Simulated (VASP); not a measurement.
# Tl6Cu in VASP: single point with PBEsol

Aim: the single point of Tl6Cu with PBEsol.

Program: VASP 6.6.1. These are calculated values, not measurements. Logs are shortened: lines on timing, memory, paths and dates and some standing lists are left out, and cuts for length are marked.

## (1) The cell of the first run

The cell holds a slab with vacuum, 7 atoms: a = 3.465 Å, b = 3.465 Å, c = 32.699 Å, α = 90.00°, β = 90.00°, γ = 120.00°.

## (2) Single point, PBEsol

INCAR

```
PREC = Accurate
ENCUT = 520
EDIFF = 1E-7
ISMEAR = 0
SIGMA = 0.1
LREAL = F
LASPH = T
NELM = 100
ALGO = Normal
ISIF = 2
LWAVE = F
LCHARG = F
LDIPOL = T
IDIPOL = 3
DIPOL = 0.5 0.5 0.508
GGA = PS
NBANDS = 54
```

KPOINTS

```
regular mesh
0
Gamma
  9 9 1
```

POSCAR

```
Tl6Cu
1.0
    3.4651302196      0.0000000000      0.0000000000
   -1.7325651098      3.0008907976      0.0000000000
    0.0000000000      0.0000000000     32.6991295533
Tl Cu
6 1
Direct
    0.6666666667      0.3333333333      0.2599457575
    0.3333333333      0.6666666667      0.3446027920
    0.6666666667      0.3333333333      0.4270896289
    0.3333333333      0.6666666667      0.5109740873
    0.0000000000      0.0000000000      0.5971878653
    0.3333333333      0.6666666667      0.6796562541
    0.0000000000      0.0000000000      0.7335379705
```

Potentials or basis: VASP PAW PBE potentials, release 64 (Tl_d, Cu).

Run with:

```
cat potpaw_PBE.64/Tl_d/POTCAR potpaw_PBE.64/Cu/POTCAR > POTCAR
mpirun -np 1 vasp_std > vasp.out
```

OUTCAR:

```text
PREC = Accurate
   ENCUT = 520
   EDIFF = 1E-7
   ISMEAR = 0
   LREAL = F
   LASPH = T
   NELM = 100
   ISIF = 2
   GGA = PS

 ion  position               nearest neighbor table
   1  0.667  0.333  0.260-   2 3.42   2 3.42   2 3.42
   2  0.333  0.667  0.345-   3 3.36   3 3.36   3 3.36   1 3.42   1 3.42   1 3.42
   3  0.667  0.333  0.427-   2 3.36   2 3.36   2 3.36   4 3.40   4 3.40   4 3.40
   4  0.333  0.667  0.511-   3 3.40   3 3.40   3 3.40   5 3.46   5 3.46   5 3.46
   5  0.000  0.000  0.597-   6 3.36   6 3.36   6 3.36   4 3.46   4 3.46   4 3.46
   6  0.333  0.667  0.680-   7 2.67   7 2.67   7 2.67   5 3.36   5 3.36   5 3.36
   7  0.000  0.000  0.734-   6 2.67   6 2.67   6 2.67

  LATTYP: Found a hexagonal cell.
 ALAT       =     3.4651302196
 C/A-ratio  =     9.4366235844

  Lattice vectors:

 A1 = (   3.4651302196,   0.0000000000,   0.0000000000)
 A2 = (  -1.7325651098,   3.0008907976,   0.0000000000)
 A3 = (   0.0000000000,   0.0000000000,  32.6991295533)

Analysis of symmetry for initial positions (statically):
=====================================================================
 Subroutine PRICEL returns:
 Original cell was already a primitive cell.

 Routine SETGRP: Setting up the symmetry group for a
 hexagonal supercell.

 Subroutine GETGRP returns: Found  6 space group operations
 (whereof  6 operations were pure point group operations)
 out of a pool of 24 trial point group operations.

The static configuration has the point symmetry C_3v.

Analysis of symmetry for dynamics (positions and initial velocities):
=====================================================================
 Subroutine PRICEL returns:
 Original cell was already a primitive cell.

 Routine SETGRP: Setting up the symmetry group for a
 hexagonal supercell.

 Subroutine GETGRP returns: Found  6 space group operations
 (whereof  6 operations were pure point group operations)
 out of a pool of 24 trial point group operations.

The dynamic configuration has the point symmetry C_3v.

 Subroutine INISYM returns: Found  6 space group operations
 (whereof  6 operations are pure point group operations),
 and found     1 'primitive' translations

----------------------------------------------------------------------------------------

                                     Primitive cell

  volume of cell :     340.0212

  direct lattice vectors                    reciprocal lattice vectors
     3.465130220  0.000000000  0.000000000     0.288589443  0.166617193  0.000000000
    -1.732565110  3.000890798  0.000000000     0.000000000  0.333234385  0.000000000
     0.000000000  0.000000000 32.699129553     0.000000000  0.000000000  0.030581854

  length of vectors
     3.465130220  3.465130220 32.699129553     0.333234385  0.333234385  0.030581854

  position of ions in fractional coordinates (direct lattice)
     0.666666667  0.333333333  0.259945757
     0.333333333  0.666666667  0.344602792
     0.666666667  0.333333333  0.427089629
     0.333333333  0.666666667  0.510974087
     0.000000000  0.000000000  0.597187865
     0.333333333  0.666666667  0.679656254
     0.000000000  0.000000000  0.733537971

  ion indices of the primitive-cell ions
   primitive index   ion index
                 1           1
                 2           2
                 3           3
                 4           4
                 5           5
                 6           6
                 7           7

----------------------------------------------------------------------------------------

 KPOINTS: regular mesh

Automatic generation of k-mesh.
 Grid dimensions read from file:
 generate k-points for:    9    9    1

 Generating k-lattice:

  Cartesian coordinates                     Fractional coordinates (reciprocal lattice)
     0.032065494  0.018513021  0.000000000     0.111111111 -0.000000000  0.000000000
     0.000000000  0.037026043  0.000000000     0.000000000  0.111111111  0.000000000
     0.000000000  0.000000000  0.030581854     0.000000000  0.000000000  1.000000000

  Length of vectors
     0.037026043  0.037026043  0.030581854

  Shift w.r.t. Gamma in fractional coordinates (k-lattice)
     0.000000000  0.000000000  0.000000000

 Subroutine IBZKPT returns following result:
 ===========================================

 Found     12 irreducible k-points:

 Following reciprocal coordinates:
            Coordinates               Weight
  0.000000  0.000000  0.000000      1.000000
  0.111111  0.000000  0.000000      6.000000
  0.222222 -0.000000  0.000000      6.000000
  0.333333  0.000000  0.000000      6.000000
  0.444444 -0.000000  0.000000      6.000000
  0.111111  0.111111  0.000000      6.000000
  0.222222  0.111111  0.000000     12.000000
  0.333333  0.111111  0.000000     12.000000
  0.444444  0.111111  0.000000      6.000000
  0.222222  0.222222  0.000000      6.000000
  0.333333  0.222222  0.000000     12.000000
  0.333333  0.333333  0.000000      2.000000
   k-points           NKPTS =     12   k-points in BZ     NKDIM =     12   number of bands    NBANDS=     54
   number of dos      NEDOS =    301   number of ions     NIONS =      7
   total plane-waves  NPLWV = 196000
   dimension x,y,z NGX =    28 NGY =   28 NGZ =  250
   dimension x,y,z NGXF=    56 NGYF=   56 NGZF=  500
   ions per type =               6   1
   NGX,Y,Z   is equivalent  to a cutoff of  13.43, 13.43, 12.71 a.u.
   NGXF,Y,Z  is equivalent  to a cutoff of  26.87, 26.87, 25.42 a.u.
 SYSTEM =  unknown system
   PREC   = accura    normal or accurate (medium, high low for compatibility)
   ISTART =      0    job   : 0-new  1-cont  2-samecut
   ICHARG =      2    charge: 1-file 2-atom 10-const
   ISPIN  =      1    spin polarized calculation?
   LNONCOLLINEAR =      F non collinear calculations
   LSORBIT =      F    spin-orbit coupling
   LASPH  =      T    aspherical Exc in radial PAW
   ENCUT  =  520.0 eV  38.22 Ry    6.18 a.u.   6.44  6.44 60.80*2*pi/ulx,y,z
   NELM   =    100;   NELMIN=  2; NELMDL= -5     # of ELM steps
   EDIFF  = 0.1E-06   stopping-criterion for ELM
   LREAL  =      F    real-space projection
   EDIFFG = 0.1E-05   stopping-criterion for IOM
   NSW    =      0    number of steps for IOM
   IBRION =     -1    ionic relax: 0-MD 1-quasi-New 2-CG
   NFREE  =      0    steps in history (QN), initial steepest desc. (CG)
   ISIF   =      2    stress and relaxation
   ISYM   =      2    0-nonsym 1-usesym 2-fastsym
   POTIM  = 0.5000    time-step for ionic-motion
   TEBEG  =    0.0;   TEEND  =   0.0 temperature during run
   PSTRESS=    0.0 pullay stress
   NELECT =      89.0000    total number of electrons
   NUPDOWN=      -1.0000    fix difference up-down
   EMIN   =  10.00;   EMAX   =-10.00  energy-range for DOS
   EFERMI =   0.00;   METHOD = LEGACY
   ISMEAR =     0;   SIGMA  =   0.10  broadening in eV -4-tet -1-fermi 0-gaus
   EFERMI_NEDOS =   21; number of points for ismear=-14 and -15
   IALGO  =     38    algorithm
   IMIX   =      4    mixing-type and parameters
     AMIX     =   0.40;   BMIX     =  1.00
     AMIX_MAG =   1.60;   BMIX_MAG =  1.00
  volume/ion in A,a.u.               =      48.57       327.80
  Fermi-wavevector in a.u.,A,eV,Ry     =   1.047216  1.978951 14.920978  1.096661
  Thomas-Fermi vector in A             =   2.182087
   LORBIT       =      0    0 simple, 1 ext, 2 COOP (PROOUT), +10 PAW based schemes
   GGA     = PS    functional components
   LHFCALC =     F    Hartree Fock is set to
   AEXX    =    0.0000 exact exchange contribution
   IVDW    =     0    specifies the selected vdW correction
   LEPSILON=     F    determine dielectric tensor
   LRPA    =     F    only Hartree local field effects (RPA)
 non-spin polarized calculation
 Gauss-broadening in eV      SIGMA  =   0.10
  energy-cutoff  :      520.00
  volume of cell :      340.02
 maximum number of plane-waves:      9223
 NGX is ok and might be reduce to    28
   NGX = 13   NGY = 13   NGZ =121

 dipolmoment           0.000000      0.000000     -0.017258 electrons x Angstroem

 number of electron      88.9999999 magnetization

 dipolmoment           0.000000      0.000000      0.024784 electrons x Angstroem

 Free energy of the ion-electron system (eV)
  ---------------------------------------------------
  ext. energy  EPLUGINS =         0.00000000
  ---------------------------------------------------
  free energy    TOTEN  =       -18.19172802 eV

  energy without entropy =      -18.17806680  energy(sigma->0) =      -18.18489741

 E-fermi :   1.7281     XC(G=0):  -6.1885

 val. band max:        1.7191441283   @ k =   0.2222   0.2222   0.0000
 cond. band min:       1.7677609138   @ k =   0.3333   0.3333   0.0000
 fundamental gap:      0.0486167856
 Fermi energy:         1.7281365045

 k-point     1 :       0.0000    0.0000    0.0000
  band No.  band energies     occupation
      1     -10.0450      2.00000
      2     -10.0300      2.00000
      3      -9.9623      2.00000
      4      -9.9023      2.00000
      5      -9.8785      2.00000
      6      -9.8785      2.00000
[... 46 lines left out ...]
     53       9.6543      0.00000
     54       9.6543      0.00000

 k-point     2 :       0.1111    0.0000    0.0000
  band No.  band energies     occupation
      1     -10.0104      2.00000
      2      -9.9987      2.00000
      3      -9.9374      2.00000
      4      -9.8948      2.00000
      5      -9.8787      2.00000
      6      -9.8652      2.00000
[... 46 lines left out ...]
     53       8.2205      0.00000
     54       8.5738      0.00000

 k-point     3 :       0.2222   -0.0000    0.0000
  band No.  band energies     occupation
      1     -10.0289      2.00000
      2     -10.0223      2.00000
      3      -9.9676      2.00000
      4      -9.9351      2.00000
      5      -9.9060      2.00000
      6      -9.8687      2.00000
[... 46 lines left out ...]
     53       6.6956      0.00000
     54       7.3574      0.00000

 k-point     4 :       0.3333    0.0000    0.0000
  band No.  band energies     occupation
      1     -10.1081      2.00000
      2     -10.0931      2.00000
      3     -10.0352      2.00000
      4     -10.0106      2.00000
      5      -9.9865      2.00000
      6      -9.9517      2.00000
[... 46 lines left out ...]
     53       6.3885      0.00000
     54       6.5805      0.00000

 k-point     5 :       0.4444   -0.0000    0.0000
  band No.  band energies     occupation
      1     -10.1624      2.00000
      2     -10.1403      2.00000
      3     -10.0804      2.00000
      4     -10.0667      2.00000
      5     -10.0470      2.00000
      6     -10.0240      2.00000
[... 46 lines left out ...]
     53       5.9233      0.00000
     54       5.9958      0.00000

 k-point     6 :       0.1111    0.1111    0.0000
  band No.  band energies     occupation
      1      -9.9753      2.00000
      2      -9.9709      2.00000
      3      -9.9278      2.00000
      4      -9.9137      2.00000
      5      -9.8974      2.00000
      6      -9.8798      2.00000
[... 46 lines left out ...]
     53       6.6490      0.00000
     54       6.7684      0.00000

 k-point     7 :       0.2222    0.1111    0.0000
  band No.  band energies     occupation
      1     -10.0207      2.00000
      2     -10.0117      2.00000
      3      -9.9728      2.00000
      4      -9.9612      2.00000
      5      -9.9324      2.00000
      6      -9.9027      2.00000
[... 46 lines left out ...]
     53       6.1757      0.00000
     54       6.4484      0.00000

 k-point     8 :       0.3333    0.1111    0.0000
  band No.  band energies     occupation
      1     -10.0868      2.00000
      2     -10.0690      2.00000
      3     -10.0346      2.00000
      4     -10.0247      2.00000
      5     -10.0049      2.00000
      6      -9.9639      2.00000
[... 46 lines left out ...]
     53       5.3238      0.00000
     54       5.8164      0.00000

 k-point     9 :       0.4444    0.1111    0.0000
  band No.  band energies     occupation
      1     -10.1135      2.00000
      2     -10.0902      2.00000
      3     -10.0668      2.00000
      4     -10.0468      2.00000
      5     -10.0394      2.00000
      6      -9.9940      2.00000
[... 46 lines left out ...]
     53       4.9655      0.00000
     54       5.4826      0.00000

 k-point    10 :       0.2222    0.2222    0.0000
  band No.  band energies     occupation
      1     -10.0016      2.00000
      2      -9.9935      2.00000
      3      -9.9768      2.00000
      4      -9.9703      2.00000
      5      -9.9371      2.00000
      6      -9.9099      2.00000
[... 46 lines left out ...]
     53       4.8720      0.00000
     54       4.9998      0.00000

 k-point    11 :       0.3333    0.2222    0.0000
  band No.  band energies     occupation
      1     -10.0358      2.00000
      2     -10.0244      2.00000
      3     -10.0018      2.00000
      4      -9.9769      2.00000
      5      -9.9390      2.00000
      6      -9.9214      2.00000
[... 46 lines left out ...]
     53       4.3598      0.00000
     54       4.5752      0.00000

 k-point    12 :       0.3333    0.3333    0.0000
  band No.  band energies     occupation
      1     -10.0341      2.00000
      2     -10.0260      2.00000
      3      -9.9521      2.00000
      4      -9.9495      2.00000
      5      -9.9348      2.00000
      6      -9.9039      2.00000
[... 46 lines left out ...]
     53       3.6967      0.00000
     54       4.4426      0.00000

------------------------ aborting loop because EDIFF is reached ----------------------------------------

 vacuum level on the upper side and lower side of the slab       (xc-potential included)         0.085        -0.346

  FORCE on cell =-STRESS in cart. coord.  units (eV):
  Direction    XX          YY          ZZ          XY          YZ          ZX
  --------------------------------------------------------------------------------------
  -------------------------------------------------------------------------------------
  Total       -1.1506034     -1.1506034     -0.1139732      0.0000000      0.0000000      0.0000000
  in kB       -5.4216351     -5.4216351     -0.5370407      0.0000000      0.0000000      0.0000000
  external PRESSURE =      -3.7934370 kB  Pullay stress =       0.0000000 kB

 VOLUME and BASIS-vectors are now :
 -----------------------------------------------------------------------------
  energy-cutoff  :      520.00
  volume of cell :      340.02
      direct lattice vectors                 reciprocal lattice vectors
     3.465130220  0.000000000  0.000000000     0.288589443  0.166617193  0.000000000
    -1.732565110  3.000890798  0.000000000     0.000000000  0.333234385  0.000000000
     0.000000000  0.000000000 32.699129553     0.000000000  0.000000000  0.030581854

 POSITION                                       TOTAL-FORCE (eV/Angst)
 -----------------------------------------------------------------------------------
      1.73257      1.00030      8.50000         0.000000     -0.000000      0.006375
     -0.00000      2.00059     11.26821         0.000000     -0.000000     -0.005671
      1.73257      1.00030     13.96546        -0.000000     -0.000000      0.004786
     -0.00000      2.00059     16.70841         0.000000      0.000000      0.003476
      0.00000      0.00000     19.52752        -0.000000     -0.000000     -0.007458
     -0.00000      2.00059     22.22417        -0.000000     -0.000000     -0.022603
      0.00000      0.00000     23.98605        -0.000000      0.000000      0.021095
 -----------------------------------------------------------------------------------
    total drift:                                0.000000     -0.000000     -0.000671

  FREE ENERGIE OF THE ION-ELECTRON SYSTEM (eV)
  ---------------------------------------------------
  free  energy   TOTEN  =       -18.1917280226 eV

  energy  without entropy=      -18.1780667971  energy(sigma->0) =      -18.18489741

 vacuum level on the upper side and lower side of the slab         5.700         5.264
```

Wall time 9 min (1 thread of Intel Xeon 6975P-C (Granite Rapids), shared host); peak memory 0.54 GiB.

Results:

* Free energy: -18.1917 eV
* Largest force: 0.023 eV/Å

Forces on the atoms (eV/Å):
```
Tl   0.000  0.000  0.006
Tl   0.000  0.000 -0.006
Tl   0.000  0.000  0.005
Tl   0.000  0.000  0.003
Tl   0.000  0.000 -0.007
Tl   0.000  0.000 -0.023
Cu   0.000  0.000  0.021
```

Caveat: the PAW data sets were made with another functional, which shifts forces and pressure a little; spin-orbit coupling is left out, which moves the levels of the heavy elements.
